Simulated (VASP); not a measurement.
Set up this calculation in VASP 6.6.1, as the native input.

| Property | Result |
| --- | --- |
| Task | md scan |
| Functional | PBE |
| Potentials or basis | VASP PAW PBE potentials, release 64 (K_sv, Cl) |
| Cutoff | 390 eV |
| k mesh | 3 × 3 × 3 |
| Occupations | gaussian, width 0.03 eV |
| Spin | no spin polarisation |
| Mode name | optical mode at Gamma along [111] |
| Step ang | 0.01 |
| Start ang | -0.04 |
| Mode mass amu | 18.5924 |
| Ladder | scan |
| Ladder role | optimised |
| Further INCAR settings | ALGO = Normal; EDIFF = 0.0001; ISYM = 0; IBRION = 0; POTIM = 1; NSW = 9 |

The structure of KCl (Sylvite) lies in POSCAR:

```
KCl
1.0
    0.0000000000      3.1464700000      3.1464700000
    3.1464700000      0.0000000000      3.1464700000
    3.1464700000      3.1464700000      0.0000000000
K Cl
1 1
Direct
   -0.0017451159     -0.0017451159     -0.0017451159
    0.5019247127      0.5019247127      0.5019247127

    0.0027454774   0.0027454774   0.0027454774
   -0.0030280253  -0.0030280253  -0.0030280253
```

The input as run:

INCAR

```
SYSTEM = KCl
  ALGO = Normal
  EDIFF = 1E-4
  ENCUT = 390
  GGA = PE
  IBRION = 0
  ISMEAR = 0
  ISYM = 0
  KPAR = 2
  LASPH = .True.
  LCHARG = .False.
  LREAL = .False.
  LWAVE = .False.
  NELMIN = 4
  NSW = 9
  POTIM = 1
  PREC = Accurate
  SIGMA = 0.03
  SMASS = -2
```

KPOINTS

```
Automatic mesh
0
Gamma
  3 3 3
  0 0 0
```

Potentials or basis: VASP PAW PBE potentials, release 64 (K_sv, Cl).

The run is started by

```console
$ cat potpaw_PBE.64/K_sv/POTCAR potpaw_PBE.64/Cl/POTCAR > POTCAR
$ mpirun -np 2 vasp_std > vasp.out
```

Run time: 11 s on 2 MPI ranks on Intel(R) Xeon(R) 6975P-C (Granite Rapids), with other jobs on the host, peak memory 0.16 GiB a rank.
